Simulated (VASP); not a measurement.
# SrPd5 (P6/mmm) in VASP: notebook

The runs below take SrPd5 through relaxation of shape and atoms at fixed volume, with PBEsol.

Everything below comes from runs of VASP 6.6.1. Logs are shortened: lines on timing, memory, paths and dates and some standing lists are left out, and cuts for length are marked.

## Step 1: The cell of the first run

It takes space group P6/mmm (No. 191, hexagonal). Conventional cell: a = 5.245 Å, b = 5.245 Å, c = 4.279 Å, α = 90.00°, β = 90.00°, γ = 120.00°. Sr (site symmetry 6/mmm) has 18 Pd at 3.03 to 3.38 Å within 4.0 Å. Pd (site symmetry -6m2) has 9 Pd at 2.62 to 3.03 Å and 3 Sr at 3.03 Å within 3.5 Å. Pd (site symmetry mmm) has 8 Pd at 2.62 Å and 4 Sr at 3.38 Å within 3.5 Å.

## Step 2: Relaxation of shape and atoms at fixed volume, PBEsol (16.99 Å³/atom)

Contents of INCAR:

```
SYSTEM = SrPd5
PREC = Accurate ; ENCUT = 600
EDIFF = 1E-6 ; ISMEAR = 0
SIGMA = 0.1 ; LREAL = .FALSE.
LASPH = .TRUE. ; NELM = 100
ALGO = Fast ; ISIF = 4
LWAVE = .FALSE. ; LCHARG = .FALSE.
GGA = PS ; IBRION = 2
NSW = 50 ; EDIFFG = -0.01
LUSENCCL = .FALSE.
```

Contents of KPOINTS:

```
regular mesh
0
G
  12 12 8
  0 0 0
```

Contents of POSCAR:

```
SrPd5
1.0
    5.2445907129      0.0000000000      0.0000000000
   -2.6222953564      4.5419487898      0.0000000000
    0.0000000000      0.0000000000      4.2792089135
Sr Pd
1 5
Direct
    0.0000000000      0.0000000000      0.0000000000
    0.3333333333      0.6666666667      0.0000000000
    0.6666666667      0.3333333333      0.0000000000
    0.5000000000      0.0000000000      0.5000000000
    0.5000000000      0.5000000000      0.5000000000
    0.0000000000      0.5000000000      0.5000000000
```

Potentials or basis: VASP PAW PBE potentials, release 64 (Sr_sv, Pd).

The run is started by

```
$ cat potpaw_PBE.64/Sr_sv/POTCAR potpaw_PBE.64/Pd/POTCAR > POTCAR
$ mpirun -np 1 vasp_std > vasp.out
```

OUTCAR:

```text
SYSTEM = SrPd5
   PREC = Accurate
   ENCUT = 600
   EDIFF = 1E-6
   ISMEAR = 0
   LREAL = .FALSE.
   LASPH = .TRUE.
   NELM = 100
   ISIF = 4
   GGA = PS
   IBRION = 2
   NSW = 50
   EDIFFG = -0.01

 ion  position               nearest neighbor table
   1  0.000  0.000  0.000-   2 3.03   3 3.03   2 3.03   3 3.03   3 3.03   2 3.03   6 3.38   6 3.38
                             6 3.38   6 3.38   4 3.38   4 3.38   4 3.38   4 3.38   5 3.38   5 3.38
   2  0.333  0.667  0.000-   4 2.62   4 2.62   6 2.62   6 2.62   5 2.62   5 2.62   1 3.03   3 3.03
                             3 3.03   1 3.03   1 3.03   3 3.03
   3  0.667  0.333  0.000-   4 2.62   4 2.62   6 2.62   6 2.62   5 2.62   5 2.62   1 3.03   2 3.03
                             2 3.03   1 3.03   1 3.03   2 3.03
   4  0.500  0.000  0.500-   2 2.62   3 2.62   2 2.62   3 2.62   5 2.62   5 2.62   6 2.62   6 2.62
                             1 3.38   1 3.38   1 3.38   1 3.38
   5  0.500  0.500  0.500-   2 2.62   3 2.62   2 2.62   3 2.62   4 2.62   4 2.62   6 2.62   6 2.62
                             1 3.38   1 3.38   1 3.38   1 3.38
   6  0.000  0.500  0.500-   2 2.62   3 2.62   2 2.62   3 2.62   5 2.62   5 2.62   4 2.62   4 2.62
                             1 3.38   1 3.38   1 3.38   1 3.38

  LATTYP: Found a hexagonal cell.
 ALAT       =     5.2445907129
 C/A-ratio  =     0.8159280958

  Lattice vectors:

 A1 = (   5.2445907129,   0.0000000000,   0.0000000000)
 A2 = (  -2.6222953564,   4.5419487898,   0.0000000000)
 A3 = (   0.0000000000,   0.0000000000,   4.2792089135)

Analysis of symmetry for initial positions (statically):
=====================================================================
 Subroutine PRICEL returns:
 Original cell was already a primitive cell.

 Routine SETGRP: Setting up the symmetry group for a
 hexagonal supercell.

 Subroutine GETGRP returns: Found 24 space group operations
 (whereof 24 operations were pure point group operations)
 out of a pool of 24 trial point group operations.

The static configuration has the point symmetry D_6h.

Analysis of symmetry for dynamics (positions and initial velocities):
=====================================================================
 Subroutine PRICEL returns:
 Original cell was already a primitive cell.

 Routine SETGRP: Setting up the symmetry group for a
 hexagonal supercell.

 Subroutine GETGRP returns: Found 24 space group operations
 (whereof 24 operations were pure point group operations)
 out of a pool of 24 trial point group operations.

The dynamic configuration has the point symmetry D_6h.

 Subroutine INISYM returns: Found 24 space group operations
 (whereof 24 operations are pure point group operations),
 and found     1 'primitive' translations

----------------------------------------------------------------------------------------

                                     Primitive cell

  volume of cell :     101.9336

  direct lattice vectors                    reciprocal lattice vectors
     5.244590713  0.000000000  0.000000000     0.190672648  0.110084905 -0.000000000
    -2.622295356  4.541948790  0.000000000     0.000000000  0.220169810  0.000000000
     0.000000000  0.000000000  4.279208913     0.000000000 -0.000000000  0.233688053

  length of vectors
     5.244590713  5.244590713  4.279208913     0.220169810  0.220169810  0.233688053

  position of ions in fractional coordinates (direct lattice)
     0.000000000  0.000000000  0.000000000
     0.333333333  0.666666667  0.000000000
     0.666666667  0.333333333  0.000000000
     0.500000000  0.000000000  0.500000000
     0.500000000  0.500000000  0.500000000
     0.000000000  0.500000000  0.500000000

  ion indices of the primitive-cell ions
   primitive index   ion index
                 1           1
                 2           2
                 3           3
                 4           4
                 5           5
                 6           6

----------------------------------------------------------------------------------------

 KPOINTS: regular mesh

Automatic generation of k-mesh.
 Grid dimensions read from file:
 generate k-points for:   12   12    8

 Generating k-lattice:

[... 41 lines left out ...]
  0.333333  0.000000  0.125000     12.000000
 [... further k-points ...]
   k-points           NKPTS =     95   k-points in BZ     NKDIM =     95   number of bands    NBANDS=     36
   number of dos      NEDOS =    301   number of ions     NIONS =      6
   total plane-waves  NPLWV =  63504
   dimension x,y,z NGX =    42 NGY =   42 NGZ =   36
   dimension x,y,z NGXF=    84 NGYF=   84 NGZF=   72
   ions per type =               1   5
   NGX,Y,Z   is equivalent  to a cutoff of  13.31, 13.31, 13.99 a.u.
   NGXF,Y,Z  is equivalent  to a cutoff of  26.63, 26.63, 27.97 a.u.
 SYSTEM =  SrPd5
   PREC   = accura    normal or accurate (medium, high low for compatibility)
   ISTART =      0    job   : 0-new  1-cont  2-samecut
   ICHARG =      2    charge: 1-file 2-atom 10-const
   ISPIN  =      1    spin polarized calculation?
   LNONCOLLINEAR =      F non collinear calculations
   LSORBIT =      F    spin-orbit coupling
   LASPH  =      T    aspherical Exc in radial PAW
   ENCUT  =  600.0 eV  44.10 Ry    6.64 a.u.  10.47 10.47  8.55*2*pi/ulx,y,z
   NELM   =    100;   NELMIN=  2; NELMDL= -5     # of ELM steps
   EDIFF  = 0.1E-05   stopping-criterion for ELM
   LREAL  =      F    real-space projection
   EDIFFG = -.1E-01   stopping-criterion for IOM
   NSW    =     50    number of steps for IOM
   IBRION =      2    ionic relax: 0-MD 1-quasi-New 2-CG
   NFREE  =      1    steps in history (QN), initial steepest desc. (CG)
   ISIF   =      4    stress and relaxation
   ISYM   =      2    0-nonsym 1-usesym 2-fastsym
   POTIM  = 0.5000    time-step for ionic-motion
   TEBEG  =    0.0;   TEEND  =   0.0 temperature during run
   PSTRESS=    0.0 pullay stress
   NELECT =      60.0000    total number of electrons
   NUPDOWN=      -1.0000    fix difference up-down
   EMIN   =  10.00;   EMAX   =-10.00  energy-range for DOS
   EFERMI =   0.00;   METHOD = LEGACY
   ISMEAR =     0;   SIGMA  =   0.10  broadening in eV -4-tet -1-fermi 0-gaus
   EFERMI_NEDOS =   21; number of points for ismear=-14 and -15
   IALGO  =     68    algorithm
   IMIX   =      4    mixing-type and parameters
     AMIX     =   0.40;   BMIX     =  1.00
     AMIX_MAG =   1.60;   BMIX_MAG =  1.00
  volume/ion in A,a.u.               =      16.99       114.65
  Fermi-wavevector in a.u.,A,eV,Ry     =   1.371996  2.592696 25.611235  1.882373
  Thomas-Fermi vector in A             =   2.497643
   LORBIT       =      0    0 simple, 1 ext, 2 COOP (PROOUT), +10 PAW based schemes
   GGA     = PS    functional components
   LHFCALC =     F    Hartree Fock is set to
   AEXX    =    0.0000 exact exchange contribution
   IVDW    =     0    specifies the selected vdW correction
   LEPSILON=     F    determine dielectric tensor
   LRPA    =     F    only Hartree local field effects (RPA)
 conjugate gradient relaxation of ions
 non-spin polarized calculation
 RMM-DIIS sequential band-by-band and
 Gauss-broadening in eV      SIGMA  =   0.10
  energy-cutoff  :      600.00
  volume of cell :      101.93
 maximum number of plane-waves:      3431
 NGX is ok and might be reduce to    42
   NGX = 21   NGY = 21   NGZ = 17

--------------------------------------- Ionic step        1  -------------------------------------------

 number of electron      59.9999981 magnetization

 Free energy of the ion-electron system (eV)
  ---------------------------------------------------
  ext. energy  EPLUGINS =         0.00000000
  ---------------------------------------------------
  free energy    TOTEN  =       -33.52925387 eV

  energy without entropy =      -33.50881592  energy(sigma->0) =      -33.51903490

------------------------ aborting loop because EDIFF is reached ----------------------------------------

  FORCE on cell =-STRESS in cart. coord.  units (eV):
  Direction    XX          YY          ZZ          XY          YZ          ZX
  --------------------------------------------------------------------------------------
  -------------------------------------------------------------------------------------
  Total        5.7847101      5.7847101      6.1487074      0.0000000      0.0000000      0.0000000
  in kB       90.9232302     90.9232302     96.6444870      0.0000000      0.0000000      0.0000000
  external PRESSURE =      92.8303158 kB  Pullay stress =       0.0000000 kB

 VOLUME and BASIS-vectors are now :
 -----------------------------------------------------------------------------
  energy-cutoff  :      600.00
  volume of cell :      101.93
      direct lattice vectors                 reciprocal lattice vectors
     5.244590713  0.000000000  0.000000000     0.190672648  0.110084905 -0.000000000
    -2.622295356  4.541948790  0.000000000     0.000000000  0.220169810  0.000000000
     0.000000000  0.000000000  4.279208913     0.000000000 -0.000000000  0.233688053

 POSITION                                       TOTAL-FORCE (eV/Angst)
 -----------------------------------------------------------------------------------
      0.00000      0.00000      0.00000        -0.000000      0.000000     -0.000000
     -0.00000      3.02797      0.00000        -0.000000     -0.000000      0.000000
      2.62230      1.51398      0.00000         0.000000      0.000000     -0.000000
      2.62230      0.00000      2.13960        -0.000000      0.000000     -0.000000
      1.31115      2.27097      2.13960        -0.000000      0.000000     -0.000000
     -1.31115      2.27097      2.13960        -0.000000      0.000000     -0.000000
 -----------------------------------------------------------------------------------
    total drift:                               -0.000000     -0.000000      0.000000

  FREE ENERGIE OF THE ION-ELECTRON SYSTEM (eV)
  ---------------------------------------------------
  free  energy   TOTEN  =       -33.5292538715 eV

  energy  without entropy=      -33.5088159187  energy(sigma->0) =      -33.51903490

--------------------------------------- Ionic step        2  -------------------------------------------

 number of electron      59.9999980 magnetization

 Free energy of the ion-electron system (eV)
  ---------------------------------------------------
  ext. energy  EPLUGINS =         0.00000000
  ---------------------------------------------------
  free energy    TOTEN  =       -33.52965198 eV

  energy without entropy =      -33.50845265  energy(sigma->0) =      -33.51905231

 E-fermi :   7.9359     XC(G=0): -12.3200

 val. band max:        7.9322194440   @ k =   0.0833   0.0833   0.3750
 cond. band min:       7.9366674895   @ k =   0.3333   0.0000   0.3750
 fundamental gap:      0.0044480455
 Fermi energy:         7.9359165000

 k-point     1 :       0.0000    0.0000    0.0000
  band No.  band energies     occupation
      1     -26.0648      2.00000
      2      -8.2681      2.00000
      3      -8.2681      2.00000
      4      -8.1573      2.00000
      5       0.7958      2.00000
      6       2.3035      2.00000
[... 925 lines left out ...]
     35      12.6203      0.00000
     36      12.7541      0.00000

 [... further k-points ...]

------------------------ aborting loop because EDIFF is reached ----------------------------------------

  FORCE on cell =-STRESS in cart. coord.  units (eV):
  Direction    XX          YY          ZZ          XY          YZ          ZX
  --------------------------------------------------------------------------------------
  -------------------------------------------------------------------------------------
  Total        5.8658141      5.8658141      5.9047902      0.0000000      0.0000000      0.0000000
  in kB       92.1980112     92.1980112     92.8106315      0.0000000      0.0000000      0.0000000
  external PRESSURE =      92.4022180 kB  Pullay stress =       0.0000000 kB

 VOLUME and BASIS-vectors are now :
 -----------------------------------------------------------------------------
  energy-cutoff  :      600.00
  volume of cell :      101.93
      direct lattice vectors                 reciprocal lattice vectors
     5.239479249  0.000000000  0.000000000     0.190858662  0.110192300 -0.000000000
    -2.619739625  4.537522132 -0.000000000    -0.000000000  0.220384600  0.000000000
     0.000000000  0.000000000  4.287562297    -0.000000000  0.000000000  0.233232763

 POSITION                                       TOTAL-FORCE (eV/Angst)
 -----------------------------------------------------------------------------------
      5.23948      0.00000      4.28756         0.000000      0.000000     -0.000000
     -0.00000      3.02501     -0.00000         0.000000     -0.000000     -0.000000
      2.61974      1.51251      4.28756        -0.000000      0.000000      0.000000
      2.61974      0.00000      2.14378         0.000000      0.000000     -0.000000
      1.30987      2.26876      2.14378         0.000000      0.000000     -0.000000
      3.92961      2.26876      2.14378         0.000000      0.000000     -0.000000
 -----------------------------------------------------------------------------------
    total drift:                                0.000000     -0.000000     -0.000000

  FREE ENERGIE OF THE ION-ELECTRON SYSTEM (eV)
  ---------------------------------------------------
  free  energy   TOTEN  =       -33.5296519802 eV

  energy  without entropy=      -33.5084526478  energy(sigma->0) =      -33.51905231

 reached required accuracy - stopping structural energy minimisation
```

It took 11 min on 1 × NVIDIA H100 80GB with 1 thread of AMD EPYC 7R13 (Zen 3), shared host; peak memory 1.6 GiB.

What came out:

```
Free energy               : -33.5297 eV
Energy gained by relaxing : 0.1 meV/atom
Ionic steps               : 2
Pressure after relaxing   : 9.2 GPa
Band gap on the k mesh    : zero (bands 30 and 31 overlap by 0.88 eV)
```

Step by step:
| step | energy change (eV) | largest force (eV/Å) | pressure (GPa) | volume (Å³) |
| --- | --- | --- | --- | --- |
| 1 | 0.0000 | 0.0000 | 9.28 | 101.93 |
| 2 | -0.0004 | 0.0000 | 9.24 | 101.93 |

Final structure:
```yaml
crystal:
  lattice:
    - [5.23948, 0.00000, 0.00000]
    - [-2.61974, 4.53752, 0.00000]
    - [0.00000, 0.00000, 4.28756]
  atoms:
    - { symbol: Sr, position: [0.00000, 0.00000, 0.00000] }
    - { symbol: Pd, position: [0.33333, 0.66667, 0.00000] }
    - { symbol: Pd, position: [0.66667, 0.33333, 0.00000] }
    - { symbol: Pd, position: [0.50000, 0.00000, 0.50000] }
    - { symbol: Pd, position: [0.50000, 0.50000, 0.50000] }
    - { symbol: Pd, position: [0.00000, 0.50000, 0.50000] }
```

Caveat: the PAW data sets were made with another functional, which shifts forces and pressure a little.

(Part 1 of 2 ends here.)
